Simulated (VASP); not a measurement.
Sn8O4F7 (a cell with a defect), 19 atoms in the cell. The cell holds a defect, 19 atoms: a = 6.165 Å, b = 6.165 Å, c = 10.161 Å, α = 84.04°, β = 84.04°, γ = 81.97°. 

| Quantity | Value |
| --- | --- |
| Program | VASP 6.6.1 |
| Task | single point |
| Functional | PBE |
| Potentials or basis | VASP PAW PBE potentials, release 64 (O, F, Sn_d) |
| Cutoff | 520 eV |
| k mesh | 2 × 2 × 2 |
| Occupations | gaussian, width 0.1 eV |
| Spin | no spin polarisation |
| Dipole correction | no |
| Further INCAR settings | LREAL = Auto; ALGO = Fast; EDIFF = 1e-06; NBANDS = 108 |

Potentials or basis: VASP PAW PBE potentials, release 64 (O, F, Sn_d).

The run is started by

```sh
$ cat potpaw_PBE.64/O/POTCAR potpaw_PBE.64/F/POTCAR potpaw_PBE.64/Sn_d/POTCAR > POTCAR
$ mpirun -np 1 vasp_std > vasp.out
```

Hardware: 1 thread of Intel(R) Xeon(R) 6975P-C (Granite Rapids) (shared host).

Problem. Estimate the wall time of this run.

Solution. It took 5.7 min on 1 thread of Intel(R) Xeon(R) 6975P-C (Granite Rapids), with other jobs on the host, peak memory 0.55 GiB. Counts: scf iterations 18, k points 8.
